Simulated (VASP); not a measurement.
# BW2: the relaxed cell at several levels

Aim: relax BW2 at several levels and hold each cell against experiment. The levels: LDA, PBEsol, r2SCAN, r2SCAN + rVV10, rev-vdW-DF2 and PBEsol + D3(BJ). The start is a cell from a database of measured crystal structures.

Main program and level: VASP 6.6.1; LDA; plane waves and PAW (B, W), in the first sound run; inputs show where later runs differ.

Report form: the programs' logs are mostly left out.

## (1) The structure

Before any relaxation, the start is as follows. Symmetry: I4/mcm, No. 140, tetragonal system. The conventional cell has a = 5.568 Å, b = 5.568 Å, c = 4.744 Å, α = 90.00°, β = 90.00°, γ = 90.00°. Nearest to B lie 2 B at 2.37 Å and 8 W at 2.38 Å. Nearest to W lie 4 B at 2.38 Å and 3 W at 2.66 to 2.69 Å. Farther neighbours are not listed.

Coordinates:

```cif
data_structure
_symmetry_space_group_name_H-M 'P 1'
_symmetry_Int_Tables_number 1
_cell_length_a 4.5965
_cell_length_b 4.5965
_cell_length_c 4.5965
_cell_angle_alpha 105.444
_cell_angle_beta 105.444
_cell_angle_gamma 117.865
_cell_volume 73.54
loop_
_atom_site_label
_atom_site_type_symbol
_atom_site_fract_x
_atom_site_fract_y
_atom_site_fract_z
_atom_site_occupancy
B1 B 0.25000 0.25000 0.00000 1
B2 B 0.75000 0.75000 0.00000 1
W3 W 0.66920 0.16920 0.83840 1
W4 W 0.16920 0.33080 0.50000 1
W5 W 0.33080 0.83080 0.16160 1
W6 W 0.83080 0.66920 0.50000 1
```

## (2) Relaxation with LDA

The start need not lie at this functional's minimum. ISIF = 3 frees volume, shape and positions, and EDIFFG sets the threshold on forces and stress at which the search stops. LDA, the lowest rung, knows the local density alone.

INCAR

```
SYSTEM = BW2
PREC = Accurate
ENCUT = 520
EDIFF = 1E-06
NELM = 100
ISMEAR = -1
SIGMA = 0.05
LREAL = .FALSE.
ALGO = Normal
GGA = CA
NBANDS = 21
LASPH = .TRUE.
LORBIT = 11
LWAVE = .FALSE.
LCHARG = .FALSE.
KPAR = 4
IBRION = 2
NSW = 60
ISIF = 3
EDIFFG = -0.01
```

POSCAR

```
BW2
1.0
   -2.7840000000      2.7840000000      2.3720000000
    2.7840000000     -2.7840000000      2.3720000000
    2.7840000000      2.7840000000     -2.3720000000
B W
2 4
Direct
    0.2500000000      0.2500000000      0.0000000000
    0.7500000000      0.7500000000      0.0000000000
    0.6692000000      0.1692000000      0.8384000000
    0.1692000000      0.3308000000      0.5000000000
    0.3308000000      0.8308000000      0.1616000000
    0.8308000000      0.6692000000      0.5000000000
```

KPOINTS

```
Automatic mesh
0
Gamma
5 5 5
0 0 0
```

The projector-augmented-wave data sets are B and W (PBE family, release 64).

Command:

```bash
> mpirun -np 4 vasp_std
```

Elapsed: 23 s, on 4 MPI ranks of Intel Xeon 6975P-C (Granite Rapids), shared host; peak memory 0.84 GiB; 86 s of CPU time.

The k-mesh is coarse for a metal. The PAW data sets were made with PBE, though LDA sets exist; this is a small mismatch. The data set W keeps the semicore shell frozen, which is cheaper and a little less accurate. The run keeps the 16 symmetry operations of its start, so it cannot find a distortion of lower symmetry.

Relaxation path:

```csv
step,energy less that of the first step (eV),largest force (eV/Å),pressure (GPa),volume (Å³)
1,0.0000,0.1546,-8.72,73.54
2,0.4129,0.1289,31.45,66.66
3,-0.0515,0.1569,-0.15,71.76
4,-0.0515,0.1566,0.11,71.71
5,-0.0515,0.1566,0.30,71.68
6,-0.0532,0.0526,0.18,71.68
7,-0.0534,0.0024,0.21,71.68
8,-0.0533,0.0004,-0.47,71.81
9,-0.0534,0.0016,-0.01,71.72
```

```csv
"conventional cell, symmetrised",before,after,change
a (Å),5.568,5.515,-0.9 %
b (Å),5.568,5.515,-0.9 %
c (Å),4.744,4.716,-0.6 %
volume (Å³/atom),12.26,11.95,-2.5 %
```

Final coordinates:

```xyz
6
Lattice="-2.7576 2.7576 2.3578 2.7576 -2.7576 2.3578 2.7576 2.7576 -2.3578" Properties=species:S:1:pos:R:3 pbc="T T T"
B     0.0000    0.0000    1.1789
B     0.0000    0.0000    3.5368
W     0.9284    3.6860    0.0000
W     1.8292    0.9284    0.0000
W     1.8292   -0.9284    2.3578
W     0.9284    1.8292    2.3578
```

Numbers from this step:

- electrons: 30
- bands: 21
- irreducible k-points: 18
- symmetry operations: 16
- free energy (TOTEN): -73.4122 eV
- energy at zero smearing: -73.3993 eV
- Fermi energy: 8.354 eV
- pressure: -0.008206 GPa
- metallic: yes
- SCF cycles over all ionic steps: 59

It ends with a largest force of 0.002 eV/Å and a pressure of -0.01 GPa. The volume lies -2.5 % from that of the database's start, which holds the thermal and zero-point expansion of its experiment. The conventional cell has a = 5.515 and c = 4.716 Å.

## (3) Relaxation with PBEsol

This step: PBEsol; plane waves and PAW (B, W) (VASP 6.6.1).

PBEsol restores the gradient expansion of exchange and is tuned for the cells of solids.

Edit INCAR of step 2 so:

```diff
@@ -9,3 +9,3 @@
 ALGO = Normal
-GGA = CA
+GGA = PS
 NBANDS = 21
```

POSCAR is that of step 2.

KPOINTS is that of step 2.

Command:

```bash
> mpirun -np 4 vasp_std
```

Elapsed: 22 s, on 4 MPI ranks; peak memory 0.91 GiB.

The PAW data sets were made with PBE, which is usual practice but a small mismatch for other functionals.

Relaxation path:

```csv
step,energy less that of the first step (eV),largest force (eV/Å),pressure (GPa),volume (Å³)
1,0.0000,0.1861,-5.50,73.54
2,0.1511,0.0128,18.07,69.15
3,-0.0218,0.1525,0.12,72.36
4,-0.0218,0.1517,0.24,72.34
5,-0.0232,0.0537,-0.01,72.37
6,-0.0234,0.0009,0.05,72.36
```

```csv
"conventional cell, symmetrised",before,after,change
a (Å),5.568,5.534,-0.6 %
b (Å),5.568,5.534,-0.6 %
c (Å),4.744,4.726,-0.4 %
volume (Å³/atom),12.26,12.06,-1.6 %
```

Final coordinates:

```
B W
1.0
    -2.76695    2.76695    2.36294
     2.76695   -2.76695    2.36294
     2.76695    2.76695   -2.36294
B W
2 4
Direct
  0.25000 0.25000 0.00000
  0.75000 0.75000 0.00000
  0.66829 0.16829 0.83658
  0.16829 0.33171 0.50000
  0.33171 0.83171 0.16342
  0.83171 0.66829 0.50000
```

Numbers from this step:

```yaml
free_energy_toten: -71.4805 eV
energy_at_zero_smearing: -71.4684 eV
fermi_energy: 8.375 eV
pressure: 0.05238 GPa
scf_cycles_over_all_ionic_steps: 43
```

It ends at 12.06 Å³/atom, -1.6 % from the start, with 0.05 GPa left. The conventional cell has a = 5.534 and c = 4.726 Å.

## (4) Relaxation with r2SCAN

This step: r2SCAN; plane waves and PAW (B, W) (VASP 6.6.1).

r2SCAN adds the kinetic-energy density, costs more than a GGA and is run with LASPH.

Edit INCAR of step 3 so:

```diff
@@ -9,5 +9,5 @@
 ALGO = Normal
-GGA = PS
+METAGGA = R2SCAN
+LASPH = .TRUE.
 NBANDS = 21
-LASPH = .TRUE.
 LORBIT = 11
```

POSCAR is that of step 3.

KPOINTS is that of step 3.

Command:

```bash
> mpirun -np 4 vasp_std
```

Wall time 59 s (4 MPI ranks); peak memory 0.96 GiB; 3.7 min of CPU time.

Step by step:

```csv
step,energy less that of the first step (eV),largest force (eV/Å),pressure (GPa),volume (Å³)
1,0.0000,0.1745,-2.55,73.54
2,0.0294,0.0517,7.85,71.48
3,-0.0060,0.1159,0.36,72.93
4,-0.0067,0.0631,-0.12,73.01
5,-0.0070,0.0024,0.04,72.98
```

```csv
"conventional cell, symmetrised",before,after,change
a (Å),5.568,5.549,-0.3 %
b (Å),5.568,5.549,-0.3 %
c (Å),4.744,4.740,-0.1 %
volume (Å³/atom),12.26,12.16,-0.8 %
```

The relaxed structure:

```cif
data_structure
_symmetry_space_group_name_H-M 'P 1'
_symmetry_Int_Tables_number 1
_cell_length_a 4.5841
_cell_length_b 4.5841
_cell_length_c 4.5841
_cell_angle_alpha 105.503
_cell_angle_beta 105.503
_cell_angle_gamma 117.736
_cell_volume 72.98
loop_
_atom_site_label
_atom_site_type_symbol
_atom_site_fract_x
_atom_site_fract_y
_atom_site_fract_z
_atom_site_occupancy
B1 B 0.25000 0.25000 0.00000 1
B2 B 0.75000 0.75000 0.00000 1
W3 W 0.66843 0.16843 0.83686 1
W4 W 0.16843 0.33157 0.50000 1
W5 W 0.33157 0.83157 0.16314 1
W6 W 0.83157 0.66843 0.50000 1
```

It ends at 12.16 Å³/atom, -0.8 % from the start, with 0.04 GPa left. The conventional cell has a = 5.549 and c = 4.740 Å.

## (5) Relaxation with r2SCAN + rVV10

This step: r2SCAN with rVV10; plane waves and PAW (B, W) (VASP 6.6.1).

LUSE_VDW switches on a nonlocal correlation term for dispersion.

Edit INCAR of step 4 so:

```diff
@@ -10,2 +10,6 @@
 METAGGA = R2SCAN
+LUSE_VDW = .TRUE.
+IVDW_NL = 2
+BPARAM = 11.95
+CPARAM = 0.0093
 LASPH = .TRUE.
```

POSCAR is that of step 4.

KPOINTS is that of step 4.

Command:

```bash
> mpirun -np 4 vasp_std
```

It took 3.4 min on 4 MPI ranks; peak memory 1.6 GiB.

Step by step:

```csv
step,energy less that of the first step (eV),largest force (eV/Å),pressure (GPa),volume (Å³)
1,0.0000,0.1872,-3.48,73.54
2,0.0585,0.0471,11.07,70.74
3,-0.0098,0.1326,0.29,72.76
4,-0.0108,0.0627,-0.11,72.82
5,-0.0110,0.0014,0.01,72.80
```

```csv
"conventional cell, symmetrised",before,after,change
a (Å),5.568,5.545,-0.4 %
b (Å),5.568,5.545,-0.4 %
c (Å),4.744,4.736,-0.2 %
volume (Å³/atom),12.26,12.13,-1.0 %
```

The relaxed structure:

```
B W
1.0
    -2.77244    2.77244    2.36781
     2.77244   -2.77244    2.36781
     2.77244    2.77244   -2.36781
B W
2 4
Cartesian
  0.0000 0.0000 1.1839
  0.0000 0.0000 3.5517
  0.9336 3.7061 0.0000
  1.8388 0.9336 0.0000
  1.8388 -0.9336 2.3678
  0.9336 1.8388 2.3678
```

It ends at 12.13 Å³/atom, -1.0 % from the start, with 0.01 GPa left. The conventional cell has a = 5.545 and c = 4.736 Å. Against plain r2SCAN, the dispersion term moves a by -0.1 % and c by -0.1 %.

## (6) Relaxation with rev-vdW-DF2

This step: rev-vdW-DF2; plane waves and PAW (B, W) (VASP 6.6.1).

rev-vdW-DF2 revises the exchange of vdW-DF2 for solids.

Edit INCAR of step 5 so:

```diff
@@ -9,7 +9,8 @@
 ALGO = Normal
-METAGGA = R2SCAN
+GGA = MK
+AGGAC = 0
 LUSE_VDW = .TRUE.
-IVDW_NL = 2
-BPARAM = 11.95
-CPARAM = 0.0093
+PARAM1 = 0.1234
+PARAM2 = 0.711357
+ZAB_VDW = -1.8867
 LASPH = .TRUE.
```

POSCAR is that of step 5.

KPOINTS is that of step 5.

Command:

```bash
> mpirun -np 4 vasp_std
```

It took 2.7 min on 4 MPI ranks; peak memory 1.9 GiB; 11 min of CPU time.

It ends at 12.26 Å³/atom, under 0.05 % from the start, with 0.03 GPa left. The conventional cell has a = 5.561 and c = 4.757 Å.

## (7) Relaxation with PBEsol + D3(BJ)

This step: PBEsol with D3(BJ); plane waves and PAW (B, W) (VASP 6.6.1).

A dispersion term adds the long-range attraction that semilocal functionals lack. D3 with Becke-Johnson damping keeps a finite attraction at short range.

Edit INCAR of step 6 so:

```diff
@@ -9,10 +9,6 @@
 ALGO = Normal
-GGA = MK
-AGGAC = 0
-LUSE_VDW = .TRUE.
-PARAM1 = 0.1234
-PARAM2 = 0.711357
-ZAB_VDW = -1.8867
+GGA = PS
+IVDW = 12
+NBANDS = 21
 LASPH = .TRUE.
-NBANDS = 21
 LORBIT = 11
```

POSCAR is that of step 6.

KPOINTS is that of step 6.

Command:

```bash
> mpirun -np 4 vasp_std
```

Elapsed: 32 s, on 4 MPI ranks; peak memory 0.97 GiB.

Dispersion corrections of this kind ignore metallic screening and tend to overbind metals.

It ends at 11.81 Å³/atom, -3.7 % from the start, with 0.02 GPa left. The conventional cell has a = 5.495 and c = 4.692 Å. Against plain PBEsol, the dispersion term moves a by -0.7 % and c by -0.7 %.

## (8) The cells as a table

This step: relaxed cells at several levels; plane waves and PAW (VASP 6.6.1).

This step runs nothing: it gathers the runs above.

Lengths are those of the conventional cell; cost is the wall time of each run, as given at its step, times its ranks, without the set-up around it. Results by level, by row:

```csv
level,volume (Å³/atom),change from the start (%),a (Å),c (Å),cost (core minutes)
LDA,11.95,-2.5,5.515,4.716,1.53
PBEsol,12.06,-1.6,5.534,4.726,1.47
r2SCAN,12.16,-0.8,5.549,4.74,3.93
r2SCAN + rVV10,12.13,-1,5.545,4.736,13.5
rev-vdW-DF2,12.26,0,5.561,4.757,10.7
PBEsol + D3(BJ),11.81,-3.7,5.495,4.692,2.13
```

## (9) Results

```
volume, LDA             : 11.95 Å³/atom
volume, PBEsol          : 12.06 Å³/atom
volume, r2SCAN          : 12.16 Å³/atom
volume, r2SCAN + rVV10  : 12.13 Å³/atom
volume, rev-vdW-DF2     : 12.26 Å³/atom
volume, PBEsol + D3(BJ) : 11.81 Å³/atom
```

What this shows: For BW2 the levels give volumes between 11.81 Å³/atom (PBEsol + D3(BJ)) and 12.26 Å³/atom (rev-vdW-DF2), a spread of 3.8 %, while the cost of the finished runs spans a factor of 9.2. Against the volume of the start, a cell from experiment, rev-vdW-DF2 comes nearest (under 0.05 %) and PBEsol + D3(BJ) lies farthest (-3.7 %); thermal expansion is in that cell alone. Within 2 % of it: PBEsol, r2SCAN, r2SCAN + rVV10 and rev-vdW-DF2. The costs hold the number of ionic steps as well as the price of the functional. Against the listed lengths the levels give a from -1.3 % to -0.1 % and c from -1.1 % to +0.3 %. Adding rVV10 to r2SCAN changes the volume by -0.3 % (a by -0.1 % and c by -0.1 %). Adding D3(BJ) to PBEsol changes the volume by -2.1 % (a by -0.7 % and c by -0.7 %). Pairwise corrections of the D and TS kind ignore the screening in a metal, so they may overbind here. Within 0.02 Å all end in space group I4/mcm; the runs can't lower the symmetry of the start. The k-sampling is coarse for a metal, so the Fermi level, pressures and the shape of the cell carry errors. Spin-orbit coupling is left out. Each is a single relaxation on the plane waves of the start cell, so larger changes of volume carry a basis-set error that was not tested here. Zero-point and thermal expansion are not included.

[Lines on the potential files, build, host, timing and source positions are cut from VASP's logs without a mark.]

[Logs are printed without paths, hosts, clocks, repeated set-up lines and the standing remarks that a program may print on its own settings, such as how far it seeks lower states.]

[Hosts, paths, dates, database ids (printed as entryN), source tags and the programs' standing remarks are cut or masked in the printed files.]

[A measured line is paired with the nearest computed mode of its activity, which favours agreement.]

[In band tables of VASP the shares of atoms and orbitals are scaled to a sum of 1 inside the atoms' spheres.]
